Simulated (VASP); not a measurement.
# YPt2 (Fd-3m) in VASP: further runs

Runs on YPt2. Level: PBEsol. Tasks: single point.

All numbers are computed with VASP 6.6.1; they aren't measurements. Logs are shortened: lines on timing, memory, paths and dates and some standing lists are left out, and cuts for length are marked.

## Step 1: The cell of the first run

It takes space group Fd-3m (No. 227, cubic). The conventional cell has a = 7.590 Å, b = 7.590 Å, c = 7.590 Å, α = 90.00°, β = 90.00°, γ = 90.00°. Y (site symmetry -43m) has 12 Pt at 3.15 Å and 4 Y at 3.29 Å within 4.1 Å. Pt (site symmetry -3m) has 6 Pt at 2.68 Å and 6 Y at 3.15 Å within 3.5 Å.

## Step 2: Single point, PBEsol

INCAR reads:

```
PREC = Accurate
ENCUT = 500
EDIFF = 1E-6
ISMEAR = 1
SIGMA = 0.05
LREAL = F
LASPH = T
NELM = 120
ALGO = Normal
ISIF = 2
LWAVE = F
LCHARG = F
GGA = PS
NBANDS = 40
GGA_COMPAT = F
```

KPOINTS reads:

```
regular mesh
0
Gamma
  2 2 2
```

POSCAR reads:

```
YPt2
1.0
    0.0000000000      3.7950000000      3.7950000000
    3.7950000000      0.0000000000      3.7950000000
    3.7950000000      3.7950000000      0.0000000000
Y Pt
2 4
Direct
    0.0000000000      0.0000000000      0.0000000000
    0.2500000000      0.2500000000      0.2500000000
    0.6250000000      0.6250000000      0.6250000000
    0.1250000000      0.6250000000      0.6250000000
    0.6250000000      0.6250000000      0.1250000000
    0.6250000000      0.1250000000      0.6250000000
```

Potentials or basis: VASP PAW PBE potentials, release 64 (Y_sv, Pt).

On the command line:

```
> cat potpaw_PBE.64/Y_sv/POTCAR potpaw_PBE.64/Pt/POTCAR > POTCAR
> mpirun -np 1 vasp_std > vasp.out
```

OUTCAR:

```text
PREC = Accurate
   ENCUT = 500
   EDIFF = 1E-6
   ISMEAR = 1
   LREAL = F
   LASPH = T
   NELM = 120
   ISIF = 2
   GGA = PS

 ion  position               nearest neighbor table
   1  0.000  0.000  0.000-   3 3.15   6 3.15   3 3.15   4 3.15   3 3.15   4 3.15   5 3.15   6 3.15
                             6 3.15   5 3.15   5 3.15   4 3.15   2 3.29   2 3.29   2 3.29   2 3.29
   2  0.250  0.250  0.250-   4 3.15   5 3.15   6 3.15   3 3.15   3 3.15   4 3.15   3 3.15   6 3.15
                             5 3.15   4 3.15   5 3.15   6 3.15   1 3.29   1 3.29   1 3.29   1 3.29
   3  0.625  0.625  0.625-   4 2.68   5 2.68   6 2.68   5 2.68   6 2.68   4 2.68   1 3.15   2 3.15
                             1 3.15   2 3.15   1 3.15   2 3.15
   4  0.125  0.625  0.625-   3 2.68   5 2.68   6 2.68   3 2.68   5 2.68   6 2.68   2 3.15   2 3.15
                             1 3.15   1 3.15   2 3.15   1 3.15
   5  0.625  0.625  0.125-   3 2.68   3 2.68   4 2.68   6 2.68   6 2.68   4 2.68   1 3.15   2 3.15
                             1 3.15   2 3.15   1 3.15   2 3.15
   6  0.625  0.125  0.625-   3 2.68   5 2.68   3 2.68   4 2.68   5 2.68   4 2.68   2 3.15   1 3.15
                             1 3.15   2 3.15   2 3.15   1 3.15

  LATTYP: Found a face centered cubic cell.
 ALAT       =     7.5900000000

  Lattice vectors:

 A1 = (   0.0000000000,   3.7950000000,   3.7950000000)
 A2 = (   3.7950000000,   0.0000000000,   3.7950000000)
 A3 = (   3.7950000000,   3.7950000000,   0.0000000000)

Analysis of symmetry for initial positions (statically):
=====================================================================
 Subroutine PRICEL returns:
 Original cell was already a primitive cell.

 Routine SETGRP: Setting up the symmetry group for a
 face centered cubic supercell.

 Subroutine GETGRP returns: Found 48 space group operations
 (whereof 24 operations were pure point group operations)
 out of a pool of 48 trial point group operations.

The static configuration has the point symmetry T_d .
 The point group associated with its full space group is O_h .

Analysis of symmetry for dynamics (positions and initial velocities):
=====================================================================
 Subroutine PRICEL returns:
 Original cell was already a primitive cell.

 Routine SETGRP: Setting up the symmetry group for a
 face centered cubic supercell.

 Subroutine GETGRP returns: Found 48 space group operations
 (whereof 24 operations were pure point group operations)
 out of a pool of 48 trial point group operations.

The dynamic configuration has the point symmetry T_d .
 The point group associated with its full space group is O_h .

 Subroutine INISYM returns: Found 48 space group operations
 (whereof 24 operations are pure point group operations),
 and found     1 'primitive' translations

----------------------------------------------------------------------------------------

                                     Primitive cell

  volume of cell :     109.3114

  direct lattice vectors                    reciprocal lattice vectors
     0.000000000  3.795000000  3.795000000    -0.131752306  0.131752306  0.131752306
     3.795000000  0.000000000  3.795000000     0.131752306 -0.131752306  0.131752306
     3.795000000  3.795000000  0.000000000     0.131752306  0.131752306 -0.131752306

  length of vectors
     5.366940469  5.366940469  5.366940469     0.228201687  0.228201687  0.228201687

  position of ions in fractional coordinates (direct lattice)
     0.000000000  0.000000000  0.000000000
     0.250000000  0.250000000  0.250000000
     0.625000000  0.625000000  0.625000000
     0.125000000  0.625000000  0.625000000
     0.625000000  0.625000000  0.125000000
     0.625000000  0.125000000  0.625000000

  ion indices of the primitive-cell ions
   primitive index   ion index
                 1           1
                 2           2
                 3           3
                 4           4
                 5           5
                 6           6

----------------------------------------------------------------------------------------

 KPOINTS: regular mesh

Automatic generation of k-mesh.
 Grid dimensions read from file:
 generate k-points for:    2    2    2

 Generating k-lattice:

  Cartesian coordinates                     Fractional coordinates (reciprocal lattice)
    -0.065876153  0.065876153  0.065876153     0.500000000  0.000000000  0.000000000
     0.065876153 -0.065876153  0.065876153     0.000000000  0.500000000  0.000000000
     0.065876153  0.065876153 -0.065876153     0.000000000  0.000000000  0.500000000

  Length of vectors
     0.114100844  0.114100844  0.114100844

  Shift w.r.t. Gamma in fractional coordinates (k-lattice)
     0.000000000  0.000000000  0.000000000

 Subroutine IBZKPT returns following result:
 ===========================================

 Found      3 irreducible k-points:

 Following reciprocal coordinates:
            Coordinates               Weight
  0.000000  0.000000  0.000000      1.000000
  0.500000  0.000000  0.000000      4.000000
  0.500000  0.500000  0.000000      3.000000
   k-points           NKPTS =      3   k-points in BZ     NKDIM =      3   number of bands    NBANDS=     40
   number of dos      NEDOS =    301   number of ions     NIONS =      6
   total plane-waves  NPLWV =  64000
   dimension x,y,z NGX =    40 NGY =   40 NGZ =   40
   dimension x,y,z NGXF=    80 NGYF=   80 NGZF=   80
   ions per type =               2   4
   NGX,Y,Z   is equivalent  to a cutoff of  12.39, 12.39, 12.39 a.u.
   NGXF,Y,Z  is equivalent  to a cutoff of  24.78, 24.78, 24.78 a.u.
 SYSTEM =  unknown system
   PREC   = accura    normal or accurate (medium, high low for compatibility)
   ISTART =      0    job   : 0-new  1-cont  2-samecut
   ICHARG =      2    charge: 1-file 2-atom 10-const
   ISPIN  =      1    spin polarized calculation?
   LNONCOLLINEAR =      F non collinear calculations
   LSORBIT =      F    spin-orbit coupling
   LASPH  =      T    aspherical Exc in radial PAW
   ENCUT  =  500.0 eV  36.75 Ry    6.06 a.u.   9.79  9.79  9.79*2*pi/ulx,y,z
   NELM   =    120;   NELMIN=  2; NELMDL= -5     # of ELM steps
   EDIFF  = 0.1E-05   stopping-criterion for ELM
   LREAL  =      F    real-space projection
   EDIFFG = 0.1E-04   stopping-criterion for IOM
   NSW    =      0    number of steps for IOM
   IBRION =     -1    ionic relax: 0-MD 1-quasi-New 2-CG
   NFREE  =      0    steps in history (QN), initial steepest desc. (CG)
   ISIF   =      2    stress and relaxation
   ISYM   =      2    0-nonsym 1-usesym 2-fastsym
   POTIM  = 0.5000    time-step for ionic-motion
   TEBEG  =    0.0;   TEEND  =   0.0 temperature during run
   PSTRESS=    0.0 pullay stress
   NELECT =      62.0000    total number of electrons
   NUPDOWN=      -1.0000    fix difference up-down
   EMIN   =  10.00;   EMAX   =-10.00  energy-range for DOS
   EFERMI =   0.00;   METHOD = LEGACY
   ISMEAR =     1;   SIGMA  =   0.05  broadening in eV -4-tet -1-fermi 0-gaus
   EFERMI_NEDOS =   21; number of points for ismear=-14 and -15
   IALGO  =     38    algorithm
   IMIX   =      4    mixing-type and parameters
     AMIX     =   0.40;   BMIX     =  1.00
     AMIX_MAG =   1.60;   BMIX_MAG =  1.00
  volume/ion in A,a.u.               =      18.22       122.94
  Fermi-wavevector in a.u.,A,eV,Ry     =   1.355138  2.560840 24.985736  1.836400
  Thomas-Fermi vector in A             =   2.482251
   LORBIT       =      0    0 simple, 1 ext, 2 COOP (PROOUT), +10 PAW based schemes
   GGA     = PS    functional components
   LHFCALC =     F    Hartree Fock is set to
   AEXX    =    0.0000 exact exchange contribution
   IVDW    =     0    specifies the selected vdW correction
   LEPSILON=     F    determine dielectric tensor
   LRPA    =     F    only Hartree local field effects (RPA)
 non-spin polarized calculation
 Methfessel and Paxton  Order N= 1 SIGMA  =   0.05
  energy-cutoff  :      500.00
  volume of cell :      109.31
 maximum number of plane-waves:      2788
 NGX is ok and might be reduce to    40
   NGX = 19   NGY = 19   NGZ = 19

 number of electron      62.0000005 magnetization

 Free energy of the ion-electron system (eV)
  ---------------------------------------------------
  ext. energy  EPLUGINS =         0.00000000
  ---------------------------------------------------
  free energy    TOTEN  =       -47.47066981 eV

  energy without entropy =      -47.45336366  energy(sigma->0) =      -47.46490109

 E-fermi :   8.7761     XC(G=0): -12.3444

 val. band max:        8.7298069958   @ k =   0.0000   0.0000   0.0000
 cond. band min:       8.7841435694   @ k =   0.5000   0.0000   0.0000
 fundamental gap:      0.0543365736
 Fermi energy:         8.7760509434

 k-point     1 :       0.0000    0.0000    0.0000
  band No.  band energies     occupation
      1     -34.1316      2.00000
      2     -34.0040      2.00000
      3     -14.3275      2.00000
      4     -14.3275      2.00000
      5     -14.3275      2.00000
      6     -13.9720      2.00000
[... 32 lines left out ...]
     39      13.5348      0.00000
     40      13.5348      0.00000

 k-point     2 :       0.5000    0.0000    0.0000
  band No.  band energies     occupation
      1     -34.0990      2.00000
      2     -34.0363      2.00000
      3     -14.3574      2.00000
      4     -14.3574      2.00000
      5     -14.3409      2.00000
      6     -13.9778      2.00000
[... 32 lines left out ...]
     39      13.0979      0.00000
     40      13.3847      0.00000

 k-point     3 :       0.5000    0.5000    0.0000
  band No.  band energies     occupation
      1     -34.0676      2.00000
      2     -34.0676      2.00000
      3     -14.4013      2.00000
      4     -14.4013      2.00000
      5     -14.1583      2.00000
      6     -14.1583      2.00000
[... 32 lines left out ...]
     39      12.6810      0.00000
     40      12.6810      0.00000

------------------------ aborting loop because EDIFF is reached ----------------------------------------

  FORCE on cell =-STRESS in cart. coord.  units (eV):
  Direction    XX          YY          ZZ          XY          YZ          ZX
  --------------------------------------------------------------------------------------
  -------------------------------------------------------------------------------------
  Total       -0.0628654     -0.0628654     -0.0628654      0.0000000     -0.0000000      0.0000000
  in kB       -0.9214190     -0.9214190     -0.9214190      0.0000000     -0.0000000      0.0000000
  external PRESSURE =      -0.9214190 kB  Pullay stress =       0.0000000 kB

 VOLUME and BASIS-vectors are now :
 -----------------------------------------------------------------------------
  energy-cutoff  :      500.00
  volume of cell :      109.31
      direct lattice vectors                 reciprocal lattice vectors
     0.000000000  3.795000000  3.795000000    -0.131752306  0.131752306  0.131752306
     3.795000000  0.000000000  3.795000000     0.131752306 -0.131752306  0.131752306
     3.795000000  3.795000000  0.000000000     0.131752306  0.131752306 -0.131752306

 POSITION                                       TOTAL-FORCE (eV/Angst)
 -----------------------------------------------------------------------------------
      0.00000      0.00000      0.00000        -0.000000     -0.000000     -0.000000
      1.89750      1.89750      1.89750         0.000000      0.000000      0.000000
      4.74375      4.74375      4.74375        -0.000000     -0.000000     -0.000000
      4.74375      2.84625      2.84625        -0.000000     -0.000000     -0.000000
      2.84625      2.84625      4.74375        -0.000000     -0.000000     -0.000000
      2.84625      4.74375      2.84625        -0.000000     -0.000000     -0.000000
 -----------------------------------------------------------------------------------
    total drift:                                0.000000      0.000000      0.000000

  FREE ENERGIE OF THE ION-ELECTRON SYSTEM (eV)
  ---------------------------------------------------
  free  energy   TOTEN  =       -47.4706698094 eV

  energy  without entropy=      -47.4533636613  energy(sigma->0) =      -47.46490109
```

It took 34 s on 1 thread of Intel Xeon 8481C, shared host; peak memory 0.25 GiB.

What came out:

```yaml
Free_energy: -47.4707 eV
Pressure: -0.1 GPa
Band_gap_on_the_k_mesh: zero (bands 31 and 32 overlap by 0.57 eV)
```

Caveat: the k points lie up to 0.72 Å⁻¹ apart, too coarse for converged energies and pressures of a metal; the PAW data sets were made with another functional, which shifts forces and pressure a little; spin-orbit coupling is left out, which moves the levels of the heavy elements.

## Step 3: Single point, PBEsol

INCAR reads:

```
  PREC = Accurate
  ENCUT = 500
  EDIFF = 1E-6
  ISMEAR = 1
  SIGMA = 0.05
  LREAL = F
  LASPH = T
  NELM = 120
  ALGO = Normal
  ISIF = 2
  LWAVE = F
  LCHARG = T
  GGA = PS
  LELF = T
  LVHAR = T
  NBANDS = 40
  GGA_COMPAT = F
```

KPOINTS reads:

```
regular mesh
0
Gamma
  5 5 5
```

POSCAR is that of step 2.

Potentials or basis: VASP PAW PBE potentials, release 64 (Y_sv, Pt).

On the command line:

```
> cat potpaw_PBE.64/Y_sv/POTCAR potpaw_PBE.64/Pt/POTCAR > POTCAR
> mpirun -np 1 vasp_std > vasp.out
```

Run time: 60 s. Hardware: 1 thread of Intel Xeon 8481C, shared host; peak memory 0.26 GiB.

The run converged. Its results:

- Free energy: -48.1994 eV
- Pressure: -0.2 GPa
- Band gap on the k mesh: zero (bands 31 and 32 overlap by 0.73 eV)

Levels at points of the mesh, in eV from the Fermi level:
```
           k point  band 28  band 29  band 30  band 31  band 32  band 33  band 34  band 35
(0.00, 0.00, 0.00)    -1.13    -0.48    -0.48    -0.48     0.48     0.55     0.55     0.55
```

Caveat: the PAW data sets were made with another functional, which shifts forces and pressure a little; spin-orbit coupling is left out, which moves the levels of the heavy elements.

The gap in the log of VASP goes by the Fermi energy; the results here count the filled bands.